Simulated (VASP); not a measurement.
# LuAg4 (I4/m) in VASP: single point with PBEsol

Aim: the single point of LuAg4 with PBEsol.

Everything below comes from runs of VASP 6.6.1. Logs are shortened: lines on timing, memory, paths and dates and some standing lists are left out, and cuts for length are marked.

**1. The cell of the first run**

The structure is tetragonal, space group I4/m (No. 87). The conventional cell has a = 6.621 Å, b = 6.621 Å, c = 4.114 Å, α = 90.00°, β = 90.00°, γ = 90.00°. Lu (site symmetry 4/m) has 12 Ag at 2.95 to 2.96 Å within 3.9 Å. Ag (site symmetry m) has 9 Ag at 2.90 to 2.99 Å and 3 Lu at 2.95 to 2.96 Å within 3.8 Å.

**2. Single point, PBEsol**

Input file INCAR:

```
SYSTEM = LuAg4
  ALGO = Fast
  EDIFF = 1E-6
  ENCUT = 520
  GGA = PS
  ISIF = 2
  ISMEAR = 0
  LASPH = .True.
  LCHARG = .True.
  LELF = .True.
  LREAL = .False.
  LVHAR = .True.
  LWAVE = .False.
  NBANDS = 42
  NELM = 100
  PREC = Accurate
  SIGMA = 0.05
```

Input file KPOINTS:

```
k-points
0
Gamma
  10 10 10
  0 0 0
```

Input file POSCAR:

```
LuAg4
1.0
   -3.3106851256      3.3106851256      2.0570646165
    3.3106851256     -3.3106851256      2.0570646165
    3.3106851256      3.3106851256     -2.0570646165
Lu Ag
1 4
Direct
    0.0000000000      0.0000000000      0.0000000000
    0.5973700387      0.1959465377      0.7933165764
    0.8040534623      0.5973700387      0.4014235010
    0.4026299613      0.8040534623      0.2066834236
    0.1959465377      0.4026299613      0.5985764990
```

Potentials or basis: VASP PAW PBE potentials, release 64 (Lu, Ag).

The run is started by

```console
> cat potpaw_PBE.64/Lu/POTCAR potpaw_PBE.64/Ag/POTCAR > POTCAR
> mpirun -np 1 vasp_std > vasp.out
```

OUTCAR:

```text
SYSTEM = LuAg4
   EDIFF = 1E-6
   ENCUT = 520
   GGA = PS
   ISIF = 2
   ISMEAR = 0
   LASPH = .True.
   LREAL = .False.
   NELM = 100
   PREC = Accurate

 ion  position               nearest neighbor table
   1  0.000  0.000  0.000-   3 2.95   2 2.95   4 2.95   3 2.95   5 2.95   2 2.95   4 2.95   5 2.95
                             2 2.96   4 2.96   3 2.96   5 2.96
   2  0.597  0.196  0.793-   4 2.90   3 2.90   5 2.90   5 2.90   3 2.90   1 2.95   1 2.95   1 2.96
                             4 2.97   4 2.97   3 2.99   5 2.99
   3  0.804  0.597  0.401-   5 2.90   4 2.90   2 2.90   2 2.90   4 2.90   1 2.95   1 2.95   1 2.96
                             5 2.97   5 2.97   2 2.99   4 2.99
   4  0.403  0.804  0.207-   2 2.90   3 2.90   5 2.90   5 2.90   3 2.90   1 2.95   1 2.95   1 2.96
                             2 2.97   2 2.97   5 2.99   3 2.99
   5  0.196  0.403  0.599-   3 2.90   2 2.90   4 2.90   2 2.90   4 2.90   1 2.95   1 2.95   1 2.96
                             3 2.97   3 2.97   4 2.99   2 2.99

  LATTYP: Found a body centered tetragonal cell.
 ALAT       =     6.6213702512
 C/A-ratio  =     0.6213410634

  Lattice vectors:

 A1 = (  -3.3106851256,   3.3106851256,   2.0570646165)
 A2 = (   3.3106851256,  -3.3106851256,   2.0570646165)
 A3 = (   3.3106851256,   3.3106851256,  -2.0570646165)

Analysis of symmetry for initial positions (statically):
=====================================================================
 Subroutine PRICEL returns:
 Original cell was already a primitive cell.

 Routine SETGRP: Setting up the symmetry group for a
 body centered tetragonal supercell.

 Subroutine GETGRP returns: Found  8 space group operations
 (whereof  8 operations were pure point group operations)
 out of a pool of 16 trial point group operations.

The static configuration has the point symmetry C_4h.

Analysis of symmetry for dynamics (positions and initial velocities):
=====================================================================
 Subroutine PRICEL returns:
 Original cell was already a primitive cell.

 Routine SETGRP: Setting up the symmetry group for a
 body centered tetragonal supercell.

 Subroutine GETGRP returns: Found  8 space group operations
 (whereof  8 operations were pure point group operations)
 out of a pool of 16 trial point group operations.

The dynamic configuration has the point symmetry C_4h.

 Subroutine INISYM returns: Found  8 space group operations
 (whereof  8 operations are pure point group operations),
 and found     1 'primitive' translations

----------------------------------------------------------------------------------------

                                     Primitive cell

  volume of cell :      90.1869

  direct lattice vectors                    reciprocal lattice vectors
    -3.310685126  3.310685126  2.057064616     0.000000000  0.151026141  0.243064800
     3.310685126 -3.310685126  2.057064616     0.151026141  0.000000000  0.243064800
     3.310685126  3.310685126 -2.057064616     0.151026141  0.151026141  0.000000000

  length of vectors
     5.113979550  5.113979550  5.113979550     0.286163227  0.286163227  0.213583217

  position of ions in fractional coordinates (direct lattice)
     0.000000000  0.000000000  0.000000000
     0.597370039  0.195946538  0.793316576
     0.804053462  0.597370039  0.401423501
     0.402629961  0.804053462  0.206683424
     0.195946538  0.402629961  0.598576499

  ion indices of the primitive-cell ions
   primitive index   ion index
                 1           1
                 2           2
                 3           3
                 4           4
                 5           5

----------------------------------------------------------------------------------------

 KPOINTS: k-points

Automatic generation of k-mesh.
 Grid dimensions read from file:
 generate k-points for:   10   10   10

 Generating k-lattice:

  Cartesian coordinates                     Fractional coordinates (reciprocal lattice)
     0.000000000  0.015102614  0.024306480     0.100000000  0.000000000 -0.000000000
     0.015102614  0.000000000  0.024306480     0.000000000  0.100000000 -0.000000000
     0.015102614  0.015102614  0.000000000     0.000000000  0.000000000  0.100000000

  Length of vectors
     0.028616323  0.028616323  0.021358322

  Shift w.r.t. Gamma in fractional coordinates (k-lattice)
     0.000000000  0.000000000  0.000000000

 Subroutine IBZKPT returns following result:
 ===========================================

 Found    144 irreducible k-points:

 Following reciprocal coordinates:
            Coordinates               Weight
  0.000000  0.000000  0.000000      1.000000
  0.100000  0.000000 -0.000000      8.000000
  0.200000  0.000000 -0.000000      8.000000
  0.300000  0.000000  0.000000      8.000000
  0.400000  0.000000 -0.000000      8.000000
  0.500000  0.000000 -0.000000      4.000000
[... 16 lines left out ...]
  0.200000  0.200000 -0.000000      8.000000
  0.300000  0.200000  0.000000      8.000000
 [... further k-points ...]
   k-points           NKPTS =    144   k-points in BZ     NKDIM =    144   number of bands    NBANDS=     42
   number of dos      NEDOS =    301   number of ions     NIONS =      5
   total plane-waves  NPLWV =  64000
   dimension x,y,z NGX =    40 NGY =   40 NGZ =   40
   dimension x,y,z NGXF=    80 NGYF=   80 NGZF=   80
   ions per type =               1   4
   NGX,Y,Z   is equivalent  to a cutoff of  13.00, 13.00, 13.00 a.u.
   NGXF,Y,Z  is equivalent  to a cutoff of  26.01, 26.01, 26.01 a.u.
 SYSTEM =  LuAg4
   PREC   = accura    normal or accurate (medium, high low for compatibility)
   ISTART =      0    job   : 0-new  1-cont  2-samecut
   ICHARG =      2    charge: 1-file 2-atom 10-const
   ISPIN  =      1    spin polarized calculation?
   LNONCOLLINEAR =      F non collinear calculations
   LSORBIT =      F    spin-orbit coupling
   LASPH  =      T    aspherical Exc in radial PAW
   ENCUT  =  520.0 eV  38.22 Ry    6.18 a.u.   9.51  9.51  9.51*2*pi/ulx,y,z
   NELM   =    100;   NELMIN=  2; NELMDL= -5     # of ELM steps
   EDIFF  = 0.1E-05   stopping-criterion for ELM
   LREAL  =      F    real-space projection
   EDIFFG = 0.1E-04   stopping-criterion for IOM
   NSW    =      0    number of steps for IOM
   IBRION =     -1    ionic relax: 0-MD 1-quasi-New 2-CG
   NFREE  =      0    steps in history (QN), initial steepest desc. (CG)
   ISIF   =      2    stress and relaxation
   ISYM   =      2    0-nonsym 1-usesym 2-fastsym
   POTIM  = 0.5000    time-step for ionic-motion
   TEBEG  =    0.0;   TEEND  =   0.0 temperature during run
   PSTRESS=    0.0 pullay stress
   NELECT =      69.0000    total number of electrons
   NUPDOWN=      -1.0000    fix difference up-down
   EMIN   =  10.00;   EMAX   =-10.00  energy-range for DOS
   EFERMI =   0.00;   METHOD = LEGACY
   ISMEAR =     0;   SIGMA  =   0.05  broadening in eV -4-tet -1-fermi 0-gaus
   EFERMI_NEDOS =   21; number of points for ismear=-14 and -15
   IALGO  =     68    algorithm
   IMIX   =      4    mixing-type and parameters
     AMIX     =   0.40;   BMIX     =  1.00
     AMIX_MAG =   1.60;   BMIX_MAG =  1.00
  volume/ion in A,a.u.               =      18.04       121.72
  Fermi-wavevector in a.u.,A,eV,Ry     =   1.497304  2.829494 30.503161  2.241919
  Thomas-Fermi vector in A             =   2.609209
   LORBIT       =      0    0 simple, 1 ext, 2 COOP (PROOUT), +10 PAW based schemes
   GGA     = PS    functional components
   LHFCALC =     F    Hartree Fock is set to
   AEXX    =    0.0000 exact exchange contribution
   IVDW    =     0    specifies the selected vdW correction
   LEPSILON=     F    determine dielectric tensor
   LRPA    =     F    only Hartree local field effects (RPA)
 non-spin polarized calculation
 RMM-DIIS sequential band-by-band and
 Gauss-broadening in eV      SIGMA  =   0.05
  energy-cutoff  :      520.00
  volume of cell :       90.19
 maximum number of plane-waves:      2463
 NGX is ok and might be reduce to    40
   NGX = 19   NGY = 19   NGZ = 19

 number of electron      68.9999991 magnetization

 Free energy of the ion-electron system (eV)
  ---------------------------------------------------
  ext. energy  EPLUGINS =         0.00000000
  ---------------------------------------------------
  free energy    TOTEN  =       -19.34421728 eV

  energy without entropy =      -19.34235880  energy(sigma->0) =      -19.34328804

 E-fermi :   7.3234     XC(G=0): -12.3883

 val. band max:        7.3171808111   @ k =  -0.4000   0.2000   0.1000
 cond. band min:       7.3292408328   @ k =  -0.3000  -0.4000   0.0000
 fundamental gap:      0.0120600217
 Fermi energy:         7.3233638274

 k-point     1 :       0.0000    0.0000    0.0000
  band No.  band energies     occupation
      1     -48.9749      2.00000
      2     -19.7004      2.00000
      3     -19.7004      2.00000
      4     -19.6318      2.00000
      5      -0.5426      2.00000
      6       1.4459      2.00000
[... 34 lines left out ...]
     41      14.0907      0.00000
     42      14.6056      0.00000

 k-point     2 :       0.1000    0.0000   -0.0000
  band No.  band energies     occupation
      1     -48.9748      2.00000
      2     -19.7003      2.00000
      3     -19.7003      2.00000
      4     -19.6362      2.00000
      5      -0.3870      2.00000
      6       1.3989      2.00000
[... 34 lines left out ...]
     41      12.8539      0.00000
     42      14.6311      0.00000

 k-point     3 :       0.2000    0.0000   -0.0000
  band No.  band energies     occupation
      1     -48.9746      2.00000
      2     -19.7000      2.00000
      3     -19.6999      2.00000
      4     -19.6478      2.00000
      5       0.0557      2.00000
      6       1.2955      2.00000
[... 897 lines left out ...]
      4     -19.6734      2.00000
      5       1.1405      2.00000
      6       1.1590      2.00000
[... 34 lines left out ...]
     41      12.1640      0.00000
     42      12.9782      0.00000

 k-point    24 :       0.3000    0.2000    0.0000
  band No.  band energies     occupation
      1     -48.9740      2.00000
      2     -19.6992      2.00000
      3     -19.6989      2.00000
      4     -19.6775      2.00000
      5       1.0431      2.00000
      6       1.1271      2.00000
[... 34 lines left out ...]
     41      12.2999      0.00000
     42      13.0219      0.00000

 [... further k-points ...]

------------------------ aborting loop because EDIFF is reached ----------------------------------------

  FORCE on cell =-STRESS in cart. coord.  units (eV):
  Direction    XX          YY          ZZ          XY          YZ          ZX
  --------------------------------------------------------------------------------------
  -------------------------------------------------------------------------------------
  Total       -0.0374764     -0.0374764     -0.0625349      0.0000001     -0.0000000      0.0000000
  in kB       -0.6657708     -0.6657708     -1.1109376      0.0000012     -0.0000000      0.0000000
  external PRESSURE =      -0.8141597 kB  Pullay stress =       0.0000000 kB

 VOLUME and BASIS-vectors are now :
 -----------------------------------------------------------------------------
  energy-cutoff  :      520.00
  volume of cell :       90.19
      direct lattice vectors                 reciprocal lattice vectors
    -3.310685126  3.310685126  2.057064616     0.000000000  0.151026141  0.243064800
     3.310685126 -3.310685126  2.057064616     0.151026141  0.000000000  0.243064800
     3.310685126  3.310685126 -2.057064616     0.151026141  0.151026141  0.000000000

 POSITION                                       TOTAL-FORCE (eV/Angst)
 -----------------------------------------------------------------------------------
      0.00000      0.00000      0.00000         0.000000      0.000000      0.000000
      1.29743      3.95541      0.00000        -0.009565     -0.009696      0.000000
      0.64472      2.01325      2.05706        -0.009696      0.009565     -0.000000
      2.01325     -0.64472      2.05706         0.009565      0.009696     -0.000000
      2.66596      1.29743      0.00000         0.009696     -0.009565      0.000000
 -----------------------------------------------------------------------------------
    total drift:                                0.000000      0.000000     -0.000000

  FREE ENERGIE OF THE ION-ELECTRON SYSTEM (eV)
  ---------------------------------------------------
  free  energy   TOTEN  =       -19.3442172772 eV

  energy  without entropy=      -19.3423587975  energy(sigma->0) =      -19.34328804
```

Wall time 22 min (1 thread of Intel Xeon Platinum 8259CL at 2.50GHz (Skylake/Cascade Lake), shared host); peak memory 0.61 GiB.

What came out:

```yaml
Free_energy: -19.3442 eV
Pressure: -0.1 GPa
Largest_force: 0.014 eV/Å
Band_gap_on_the_k_mesh: zero (an odd number of electrons rules out a gap without spin polarisation)
```

Forces on the atoms (eV/Å):
```
Lu   0.000  0.000  0.000
Ag  -0.010 -0.010  0.000
Ag  -0.010  0.010  0.000
Ag   0.010  0.010  0.000
Ag   0.010 -0.010  0.000
```

Caveat: the PAW data sets were made with another functional, which shifts forces and pressure a little; spin-orbit coupling is left out, which moves the levels of the heavy elements.
